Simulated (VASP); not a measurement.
# PbC2: what each functional gives, and what it costs, part 2 of 9

How does the gap of PbC2 depend on the functional? The cell is invented: it takes the structure of a Materials Project entry for CaC2 (space group 139 there), with some of its atoms replaced by other elements, volume scaled by an estimate. It may not be a known or stable phase. LASPH is on for some levels and off for others; the table marks which.

VASP 6.6.1, plane waves and PAW; the level of theory is named at each step.

So far. Step 2 (Relaxation of the start cell): It ends with a largest force of 0.005 eV/Å and a pressure of 0.03 GPa. The relaxed cell has a = 4.128, c = 6.755 Å (conventional setting).

## 3. Bands with PBE, k 5×5×5

Level of this step: PBE; plane waves and PAW (Pb_d, C); invented cell (VASP).

Levels along the symmetry lines show where the bands peak and cross; KPOINTS_OPT computes them in the converged potential.

File INCAR:

```
SYSTEM = PbC2
PREC = Accurate
ENCUT = 520
EDIFF = 1E-06
NELM = 100
ISMEAR = 0
SIGMA = 0.02
LREAL = .FALSE.
ALGO = Normal
GGA = PE
LORBIT = 11
LWAVE = .FALSE.
LCHARG = .FALSE.
KPAR = 4
```

File POSCAR:

```
PbC2
1.0
   -2.0641848795      2.0641848795      3.3773085415
    2.0641848795     -2.0641848795      3.3773085415
    2.0641848795      2.0641848795     -3.3773085415
Pb C
1 2
Direct
    0.0000000000      0.0000000000      0.0000000000
    0.5940435273      0.5940435273      0.0000000000
    0.4059564727      0.4059564727      0.0000000000
```

File KPOINTS:

```
Automatic mesh
0
Gamma
5 5 5
0 0 0
```

File KPOINTS_OPT:

```
Line mode
16
Line-mode
Reciprocal
  0.00000000   0.00000000   0.00000000 GAMMA
  0.00000000   0.00000000   0.50000000 X

  0.00000000   0.00000000   0.50000000 X
 -0.18677800   0.18677800   0.50000000 Y

 -0.18677800   0.18677800   0.50000000 Y
 -0.34338900   0.34338900   0.34338900 S

 -0.34338900   0.34338900   0.34338900 S
  0.00000000   0.00000000   0.00000000 GAMMA

  0.00000000   0.00000000   0.00000000 GAMMA
  0.50000000   0.50000000  -0.50000000 Z

  0.50000000   0.50000000  -0.50000000 Z
  0.34338900   0.65661100  -0.34338900 S1

  0.34338900   0.65661100  -0.34338900 S1
  0.00000000   0.50000000   0.00000000 N

  0.00000000   0.50000000   0.00000000 N
  0.25000000   0.25000000   0.25000000 P

  0.25000000   0.25000000   0.25000000 P
  0.50000000   0.50000000  -0.18677800 Y1

  0.50000000   0.50000000  -0.18677800 Y1
  0.50000000   0.50000000  -0.50000000 Z

  0.00000000   0.00000000   0.50000000 X
  0.25000000   0.25000000   0.25000000 P
```

Potentials, in the order of the species: Pb_d and C (PBE family, release 64).

The run is started by

```bash
mpirun -np 4 vasp_std
```

Numbers of over 12 decimals in the logs are rounded to 6 here.

Log:

```text
[... set-up lines as in an earlier step ...]
 entering main loop
       N       E                     dE             d eps       ncg     rms          rms(c)
DAV:   1     0.174785281014E+03    0.17479E+03   -0.10947E+04   540   0.151E+03
DAV:   2    -0.584855209179E+01   -0.18063E+03   -0.17601E+03   617   0.373E+02
DAV:   3    -0.213075379201E+02   -0.15459E+02   -0.15430E+02   701   0.110E+02
DAV:   4    -0.217136622153E+02   -0.40612E+00   -0.40593E+00   733   0.218E+01
DAV:   5    -0.217206765062E+02   -0.70143E-02   -0.70138E-02   706   0.236E+00    0.848E+00
DAV:   6    -0.184486768553E+02    0.32720E+01   -0.99444E+00   702   0.220E+01    0.348E+00
DAV:   7    -0.183625346908E+02    0.86142E-01   -0.18310E+00   737   0.827E+00    0.178E+00
DAV:   8    -0.183729364448E+02   -0.10402E-01   -0.33491E-01   729   0.493E+00    0.561E-01
DAV:   9    -0.183568675296E+02    0.16069E-01   -0.13379E-01   744   0.264E+00    0.169E-01
DAV:  10    -0.183568693240E+02   -0.17944E-05   -0.90267E-03   645   0.625E-01    0.673E-02
DAV:  11    -0.183570226872E+02   -0.15336E-03   -0.59695E-04   722   0.173E-01    0.367E-02
DAV:  12    -0.183570417786E+02   -0.19091E-04   -0.20345E-04   624   0.125E-01    0.102E-02
DAV:  13    -0.183570429727E+02   -0.11942E-05   -0.23426E-05   708   0.304E-02    0.344E-03
DAV:  14    -0.183570430294E+02   -0.56663E-07   -0.18686E-06   433   0.137E-02
   1 F= -.18357043E+02 E0= -.18357043E+02  d E =-.975398E-25
 Start KPOINTS_OPT (optional k-point list driver)
k-point batch [1-18\176]
       N       E                     dE             ncg
DAV:   1     0.786448889464E+03   -0.75629E+04      540
DAV:   2    -0.235434953392E+04   -0.31408E+04      631
DAV:   3    -0.259579565338E+04   -0.24145E+03      659
DAV:   4    -0.260196853388E+04   -0.61729E+01      693
DAV:   5    -0.260215775853E+04   -0.18922E+00      744
DAV:   6    -0.260216203859E+04   -0.42801E-02      732
DAV:   7    -0.260216207462E+04   -0.36027E-04      729
DAV:   8    -0.260216207501E+04   -0.39427E-06      515
[...]
k-point batch [163-176\176]
       N       E                     dE             ncg
DAV:   1     0.332650178527E+04   -0.10714E+05      420
DAV:   2     0.973135008920E+03   -0.23534E+04      504
DAV:   3     0.804441912354E+03   -0.16869E+03      483
DAV:   4     0.799613009346E+03   -0.48289E+01      549
DAV:   5     0.799438810280E+03   -0.17420E+00      566
DAV:   6     0.799433517447E+03   -0.52928E-02      582
DAV:   7     0.799433477625E+03   -0.39822E-04      559
DAV:   8     0.799433477184E+03   -0.44177E-06      462
```

Run time: 13 s. Hardware: 4 MPI ranks of Intel Xeon 6975P-C (Granite Rapids), shared host; peak memory 0.84 GiB.

OUTCAR, selected parts (step 3):

```text
  LATTYP: Found a body centered tetragonal cell.
 ALAT       =     4.1283697590
 C/A-ratio  =     1.6361463428

The static configuration has the point symmetry D_4h.

 Found     18 irreducible k-points:

   k-points           NKPTS =     18   k-points in BZ     NKDIM =     18   number of bands    NBANDS=     15

   ENCUT  =  520.0 eV  38.22 Ry    6.18 a.u.   8.30  8.30  8.30*2*pi/ulx,y,z

   NELECT =      22.0000    total number of electrons

 E-fermi :   3.7266

 k-point     1 :       0.0000    0.0000    0.0000
  band No.  band energies     occupation
    ...
      7      -3.7823      2.00000
      8      -0.0380      2.00000
      9       1.3071      2.00000
     10       1.3071      2.00000
     11       3.5877      2.00000
     12       7.5460      0.00000
     13       7.5679      0.00000
     14       7.5679      0.00000
     15       9.1491      0.00000

 k-point     2 :       0.2000    0.0000    0.0000
  band No.  band energies     occupation
    ...
      7      -4.0459      2.00000
      8       0.0114      2.00000
      9       1.3328      2.00000
     10       1.3928      2.00000
     11       3.0243      2.00000
     12       6.7944      0.00000
     13       7.5234      0.00000
     14       7.5411      0.00000
     15       8.7851      0.00000

  Total        0.0263218      0.0263218     -0.0027543      0.0000000      0.0000000      0.0000000
  in kB        0.7326540      0.7326540     -0.0766657      0.0000000      0.0000000      0.0000000
  external PRESSURE =       0.4628807 kB  Pullay stress =       0.0000000 kB

  energy-cutoff  :      520.00
  volume of cell :       57.56
      direct lattice vectors                 reciprocal lattice vectors
    -2.064184879  2.064184879  3.377308542     0.000000000  0.242226365  0.148046882
     2.064184879 -2.064184879  3.377308542     0.242226365  0.000000000  0.148046882
     2.064184879  2.064184879 -3.377308542     0.242226365  0.242226365  0.000000000

 POSITION                                       TOTAL-FORCE (eV/Angst)
 -----------------------------------------------------------------------------------
      0.00000      0.00000      0.00000         0.000000      0.000000      0.000000
      0.00000      0.00000      4.01254        -0.000000     -0.000000     -0.003800
      0.00000      0.00000      2.74208         0.000000      0.000000      0.003800
 -----------------------------------------------------------------------------------
    total drift:                               -0.000000      0.000000     -0.000000

  FREE ENERGIE OF THE ION-ELECTRON SYSTEM (eV)
  ---------------------------------------------------
  free  energy   TOTEN  =       -18.3570430294 eV

  energy  without entropy=      -18.3570430294  energy(sigma->0) =      -18.35704303

[... 3 parts as in an earlier step ...]

[... 7 further parts left out ...]
```

Spin-orbit coupling is off here; with elements this heavy it splits and shifts levels by tenths of an eV or more.

Numbers from this step:

* SCF cycles: 14
* irreducible k-points: 18
* Fermi energy: 3.727 eV
* pressure: 0.04629 GPa
* least gap on mesh and path: 1.808 eV
* least direct gap on mesh and path: 2.464 eV
* valence top at k: -0.1374, 0.1374, 0.1374
* conduction bottom at k: 0, 0.5, 0
* least direct gap at k: -0.1602, 0.1602, 0.1602

Electronic bands along the path, in eV, zero at the valence-band top; v1 is the highest filled band, c1 the lowest empty one:

```csv
point,v4,v3,v2,v1,c1,c2
Γ,-3.76,-2.41,-2.41,-0.13,3.83,3.85
0.47 of the way,-4.18,-2.86,-1.85,-0.41,2.94,3.05
X,-4.71,-4.58,-3.41,-0.47,2.20,4.77
0.53 of the way,-4.88,-4.46,-2.92,-0.46,2.34,4.17
Y,-5.23,-4.19,-2.06,-0.53,2.71,3.33
0.53 of the way,-5.54,-3.44,-1.54,-0.92,3.15,3.18
S,-5.63,-2.63,-2.03,-0.98,3.36,3.37
0.47 of the way,-4.41,-2.08,-1.86,-0.13,2.39,2.47
Γ,-3.76,-2.41,-2.41,-0.13,3.83,3.85
0.47 of the way,-3.47,-2.78,-2.78,-2.06,4.14,4.14
Z,-6.19,-3.19,-3.19,-0.62,5.20,5.67
0.53 of the way,-6.03,-3.01,-2.80,-0.73,4.29,4.43
S1,-5.63,-2.63,-2.03,-0.98,3.36,3.37
0.53 of the way,-4.65,-2.29,-1.84,-1.29,2.41,3.22
N,-3.51,-2.97,-2.12,-0.84,1.81,2.95
0.47 of the way,-3.52,-3.40,-2.44,-2.20,2.86,3.42
P,-4.06,-4.06,-3.08,-2.40,3.32,3.32
0.47 of the way,-4.33,-4.18,-3.24,-1.25,2.66,4.17
Y1,-5.23,-4.19,-2.06,-0.53,2.71,3.33
0.47 of the way,-5.87,-3.58,-1.96,-0.83,3.81,3.95
Z,-6.19,-3.19,-3.19,-0.62,5.20,5.67
jump to X,-4.71,-4.58,-3.41,-0.47,2.20,4.77
0.47 of the way,-4.46,-4.19,-3.60,-1.13,2.49,4.30
P,-4.06,-4.06,-3.08,-2.40,3.32,3.32
```

Of the projections kept (Pb, C), the largest for each band there; the rest of the weight can lie on other orbitals:

```csv
point,v4,v3,v2,v1,c1,c2
Γ,C 0.97,C 0.90,C 0.90,C 0.69,Pb 0.95,C 0.91
X,C 0.89,C 0.70,C 0.77,C 0.84,C 0.83,Pb 0.61
Y,C 0.85,C 0.73,C 0.83,C 0.82,C 0.77,Pb 0.77
S,C 0.83,C 0.89,C 0.62,C 0.93,Pb 0.60,C 0.69
Γ,C 0.97,C 0.90,C 0.90,C 0.69,Pb 0.95,C 0.91
Z,C 0.80,C 0.83,C 0.83,C 0.96,Pb 0.50,Pb 0.72
```

The electronic bands as a text plot (rows in eV, shown from -8.0 to 5.7 only; labels by their first letter):

```
    5.4 |                            ++                     ++
    4.8 |       ++                  +  +                   ++ +
    4.2 |      +  +          +    ++    +             +    +   +
    3.7 |++   +    +          ++++       +       +  ++ +  +     +
    3.1 | ++++      +++++   +++           +++++++++++   ++      +
    2.5 |    +++  ++    +++++              ++  ++    ++++     ++
    2.0 |       ++                           ++
    1.4 |
    0.8 |
    0.3 |                   *
   -0.3 |************     ** ****                      **
   -0.9 |            *****           ******  **       *  ******
   -1.5 |            ** ***      * **      **  *     *   *     *
   -2.0 | ****      *  * *****    *      ** *** *   *   * *     *
   -2.6 |****      *   **     *****     **** * *****   *   *
   -3.2 |    ******   *          ********     *** *** *    ***  *
   -3.7 |***   *     *       ****            ****** **   **   ***
   -4.3 |   *** *****      **      *        *      ******     ***
   -4.9 |      *****     **         *      *           *
   -5.4 |           *****                 *             **
   -6.0 |                            *****                ****
   -6.6 |                             *                      *
   -7.1 |      *****                ** **          ****** *** ***
   -7.7 |******     *****  *********     ***     **      *
         Γ       X  Y  S       Γ      Z   S   N    P    Y   Z|X P
```

The gap is 1.81 eV, indirect.

## 4. Bands with LDA, k 5×5×5

This step: LDA; plane waves and PAW (Pb_d, C); invented cell (VASP 6.6.1).

LDA, the lowest rung, knows the local density alone.

Edit INCAR of step 3 so:

```diff
@@ -9,3 +9,3 @@
 ALGO = Normal
-GGA = PE
+GGA = CA
 LORBIT = 11
```

POSCAR is that of step 3.

KPOINTS is that of step 3.

KPOINTS_OPT is that of step 3.

The run is started by

```bash
mpirun -np 4 vasp_std
```

Log:

```text
[banner, memory and clock lines left out]
running    4 mpi-ranks, on    1 nodes
 distrk:  each k-point on    1 cores,    4 groups
 distr:  one band on    1 cores,    1 groups

 POSCAR found type information on POSCAR PbC
 POSCAR found :  2 types and       3 ions
|                                                                             |
|               ----> ADVICE to this user running VASP <----                  |
|                                                                             |
|     You enforced a specific xc type in the INCAR file but a different       |
|     [... a line on the potential file left out ...]
|     I HOPE YOU KNOW WHAT YOU ARE DOING!                                     |
|                                                                             |

 LDA part: xc-table for (Slater(with rela. corr.)+CA(PZ))
 , standard interpolation
 POSCAR, INCAR and KPOINTS ok, starting setup
 FFT: planning ... GRIDC
 FFT: planning ... GRID_SOFT
 FFT: planning ... GRID
 WAVECAR not read
 entering main loop
       N       E                     dE             d eps       ncg     rms          rms(c)
DAV:   1     0.172620627587E+03    0.17262E+03   -0.10902E+04   540   0.151E+03
DAV:   2    -0.775251332103E+01   -0.18037E+03   -0.17564E+03   617   0.371E+02
DAV:   3    -0.231118914485E+02   -0.15359E+02   -0.15326E+02   701   0.109E+02
DAV:   4    -0.235203150936E+02   -0.40842E+00   -0.40822E+00   717   0.217E+01
DAV:   5    -0.235292782623E+02   -0.89632E-02   -0.89625E-02   714   0.268E+00    0.825E+00
DAV:   6    -0.204138767669E+02    0.31154E+01   -0.96595E+00   731   0.236E+01    0.332E+00
DAV:   7    -0.203325764729E+02    0.81300E-01   -0.14872E+00   685   0.770E+00    0.168E+00
DAV:   8    -0.203237889328E+02    0.87875E-02   -0.23038E-01   687   0.391E+00    0.449E-01
DAV:   9    -0.203144152054E+02    0.93737E-02   -0.94615E-02   750   0.222E+00    0.172E-01
DAV:  10    -0.203137577876E+02    0.65742E-03   -0.92920E-03   731   0.668E-01    0.614E-02
DAV:  11    -0.203138174161E+02   -0.59628E-04   -0.61849E-04   624   0.166E-01    0.380E-02
DAV:  12    -0.203137749982E+02    0.42418E-04   -0.31610E-04   755   0.107E-01    0.729E-03
DAV:  13    -0.203137762717E+02   -0.12734E-05   -0.24333E-05   575   0.332E-02    0.202E-03
DAV:  14    -0.203137764361E+02   -0.16439E-06   -0.77358E-07   413   0.775E-03
   1 F= -.20313776E+02 E0= -.20313776E+02  d E =-.129616E-27
 Start KPOINTS_OPT (optional k-point list driver)
k-point batch [1-18\176]
       N       E                     dE             ncg
DAV:   1     0.688574382044E+03   -0.76607E+04      540
DAV:   2    -0.244492823276E+04   -0.31335E+04      631
DAV:   3    -0.268453171318E+04   -0.23960E+03      659
DAV:   4    -0.269074443105E+04   -0.62127E+01      701
DAV:   5    -0.269093048498E+04   -0.18605E+00      752
DAV:   6    -0.269093338711E+04   -0.29021E-02      724
DAV:   7    -0.269093341810E+04   -0.30993E-04      737
DAV:   8    -0.269093341844E+04   -0.33806E-06      537
[...]
k-point batch [163-176\176]
       N       E                     dE             ncg
DAV:   1     0.324853722579E+04   -0.10792E+05      420
DAV:   2     0.901413119661E+03   -0.23471E+04      504
DAV:   3     0.733956454047E+03   -0.16746E+03      497
DAV:   4     0.729269871453E+03   -0.46866E+01      542
DAV:   5     0.729088969851E+03   -0.18090E+00      571
DAV:   6     0.729081663910E+03   -0.73059E-02      576
DAV:   7     0.729081528521E+03   -0.13539E-03      551
DAV:   8     0.729081527454E+03   -0.10664E-05      464
DAV:   9     0.729081527309E+03   -0.14503E-06      392
```

Elapsed: 12 s, on 4 MPI ranks; peak memory 0.72 GiB; 46 s of CPU time.

From OUTCAR (step 4):

```text
The static configuration has the point symmetry D_4h.

 Found     18 irreducible k-points:

   NELECT =      22.0000    total number of electrons

 E-fermi :   3.4600

 k-point     1 :       0.0000    0.0000    0.0000
  band No.  band energies     occupation
    ...
      7      -4.1707      2.00000
      8      -0.1509      2.00000
      9       0.9627      2.00000
     10       0.9627      2.00000
     11       3.3118      2.00000
     12       7.0950      0.00000
     13       7.1992      0.00000
     14       7.1992      0.00000
     15       8.7009      0.00000

 k-point     2 :       0.2000    0.0000    0.0000
  band No.  band energies     occupation
    ...
      7      -4.4288      2.00000
      8      -0.1225      2.00000
      9       0.9816      2.00000
     10       1.0523      2.00000
     11       2.7182      2.00000
     12       6.4074      0.00000
     13       7.0907      0.00000
     14       7.1289      0.00000
     15       8.3636      0.00000

  Total       -1.5227474     -1.5227474     -2.1838589      0.0000000      0.0000000      0.0000000
  in kB      -42.3848382    -42.3848382    -60.7865146      0.0000000      0.0000000      0.0000000
  external PRESSURE =     -48.5187303 kB  Pullay stress =       0.0000000 kB

 POSITION                                       TOTAL-FORCE (eV/Angst)
 -----------------------------------------------------------------------------------
      0.00000      0.00000      0.00000         0.000000      0.000000      0.000000
      0.00000      0.00000      4.01254        -0.000000     -0.000000     -0.374599
      0.00000      0.00000      2.74208        -0.000000     -0.000000      0.374599
 -----------------------------------------------------------------------------------
    total drift:                               -0.000000      0.000000     -0.000000

  FREE ENERGIE OF THE ION-ELECTRON SYSTEM (eV)
  ---------------------------------------------------
  free  energy   TOTEN  =       -20.3137764361 eV

  energy  without entropy=      -20.3137764361  energy(sigma->0) =      -20.31377644

 total charge
# of ion       s       p       d       tot
------------------------------------------
    1        1.505   0.426   9.842  11.774
    2        0.924   1.516   0.000   2.440
    3        0.924   1.516   0.000   2.440
--------------------------------------------------
tot          3.354   3.458   9.842  16.654

[... 8 parts as in an earlier step ...]

[... 5 further parts left out ...]
```

The PAW data sets were made with PBE, though LDA sets exist; this is a small mismatch. At this level the cell is under a tension of 4.9 GPa, so at these settings it is away from equilibrium.

Numbers from this step:

* free energy (TOTEN): -20.31 eV
* Fermi energy: 3.46 eV
* pressure: -4.852 GPa
* least gap on mesh and path: 1.685 eV
* least direct gap on mesh and path: 2.386 eV
* valence top at k: -0.1145, 0.1145, 0.1145

The electronic bands at the labelled points (eV, zero at the valence-band top; v1 is the highest filled band, c1 the lowest empty one):

```csv
point,v4,v3,v2,v1,c1,c2
Γ,-3.57,-2.45,-2.45,-0.11,3.68,3.78
0.47 of the way,-4.02,-2.91,-1.88,-0.44,2.84,2.94
X,-4.68,-4.58,-3.49,-0.47,2.08,4.63
0.53 of the way,-4.76,-4.56,-2.98,-0.47,2.24,4.04
Y,-5.14,-4.28,-2.10,-0.56,2.64,3.21
0.53 of the way,-5.46,-3.52,-1.57,-0.97,3.03,3.13
S,-5.56,-2.68,-2.09,-1.01,3.26,3.33
0.47 of the way,-4.27,-2.11,-1.91,-0.16,2.31,2.38
Γ,-3.57,-2.45,-2.45,-0.11,3.68,3.78
0.47 of the way,-3.37,-2.83,-2.83,-2.05,4.05,4.05
Z,-6.14,-3.25,-3.25,-0.63,5.18,5.52
0.53 of the way,-5.97,-3.07,-2.86,-0.74,4.25,4.28
S1,-5.56,-2.68,-2.09,-1.01,3.26,3.33
0.53 of the way,-4.58,-2.33,-1.86,-1.34,2.31,3.14
N,-3.36,-3.06,-2.15,-0.87,1.69,2.81
0.47 of the way,-3.48,-3.40,-2.48,-2.22,2.76,3.31
P,-4.15,-4.15,-2.92,-2.44,3.22,3.22
0.47 of the way,-4.42,-4.07,-3.32,-1.25,2.56,4.05
Y1,-5.14,-4.28,-2.10,-0.56,2.64,3.21
0.47 of the way,-5.81,-3.65,-2.00,-0.86,3.77,3.83
Z,-6.14,-3.25,-3.25,-0.63,5.18,5.52
jump to X,-4.68,-4.58,-3.49,-0.47,2.08,4.63
0.47 of the way,-4.55,-4.08,-3.68,-1.13,2.38,4.18
P,-4.15,-4.15,-2.92,-2.44,3.22,3.22
```

Of the projections kept (Pb, C), the largest for each band there; the rest of the weight can lie on other orbitals:

```csv
point,v4,v3,v2,v1,c1,c2
Γ,C 0.97,C 0.90,C 0.90,C 0.69,Pb 0.95,C 0.91
X,C 0.70,C 0.88,C 0.77,C 0.84,C 0.83,Pb 0.60
Y,C 0.84,C 0.73,C 0.82,C 0.83,C 0.78,Pb 0.76
S,C 0.81,C 0.89,C 0.62,C 0.93,Pb 0.58,C 0.70
Γ,C 0.97,C 0.90,C 0.90,C 0.69,Pb 0.95,C 0.91
Z,C 0.79,C 0.83,C 0.83,C 0.96,C 0.52,Pb 0.72
```

The electronic bands as a text plot (rows in eV, shown from -8.0 to 5.5 only; labels by their first letter):

```
    5.2 |                            ++                     ++
    4.7 |       ++                  +  +                   ++ +
    4.1 |      +  +          +    ++    +             +    +   +
    3.5 |++   +    +   +      ++++       +       ++ ++ +  +     +
    3.0 | ++++      +++++   +++           +++++++++++   ++      +
    2.4 |    +++  ++     ++++               +  ++    ++++     ++
    1.9 |       ++                           ++
    1.3 |
    0.7 |
    0.2 |**                 ****
   -0.4 |  **********     **    *     **               **   **
   -1.0 |            *****          **  *** ***       *  ***  *
   -1.5 |            ** ***      * *       *   *     *   **    *
   -2.1 | ****      *  * *****    *      ** *****   *   *       *
   -2.6 |****      *   **     *****     **** *  ****   *   *
   -3.2 |    ******   *         *********     ***   * *    ***  *
   -3.8 |****  *     *      ****             *   ** **   **   ***
   -4.3 |    ********      *       *        *      ******     ***
   -4.9 |        ***     **         *      *           **     *
   -5.5 |           *****                **              **
   -6.0 |                            ****                  ***
   -6.6 |
   -7.2 |       ***                 *****           *     *******
   -7.7 |*******   *****    ********     **      *** *****
         Γ       X  Y  S       Γ      Z   S   N    P    Y   Z|X P
```

Force by atom:

```csv
atom,x (eV/Å),y (eV/Å),z (eV/Å),size
Pb1,0.000,0.000,0.000,0.000
C2,0.000,0.000,-0.375,0.375
C3,0.000,0.000,0.375,0.375
```

The gap is 1.69 eV, indirect. Against PBE that is -0.12 eV; the cost is about the same.

(Part 2 of 9 ends here.)

[Lines on the potential files, build, host, timing and source positions are cut from VASP's logs without a mark.]

[Logs are printed without paths, hosts, clocks, repeated set-up lines and the standing remarks that a program may print on its own settings, such as how far it seeks lower states.]

[Hosts, paths, dates, database ids (printed as entryN), source tags and the programs' standing remarks are cut or masked in the printed files.]

[A measured line is paired with the nearest computed mode of its activity, which favours agreement.]

[In band tables of VASP the shares of atoms and orbitals are scaled to a sum of 1 inside the atoms' spheres.]
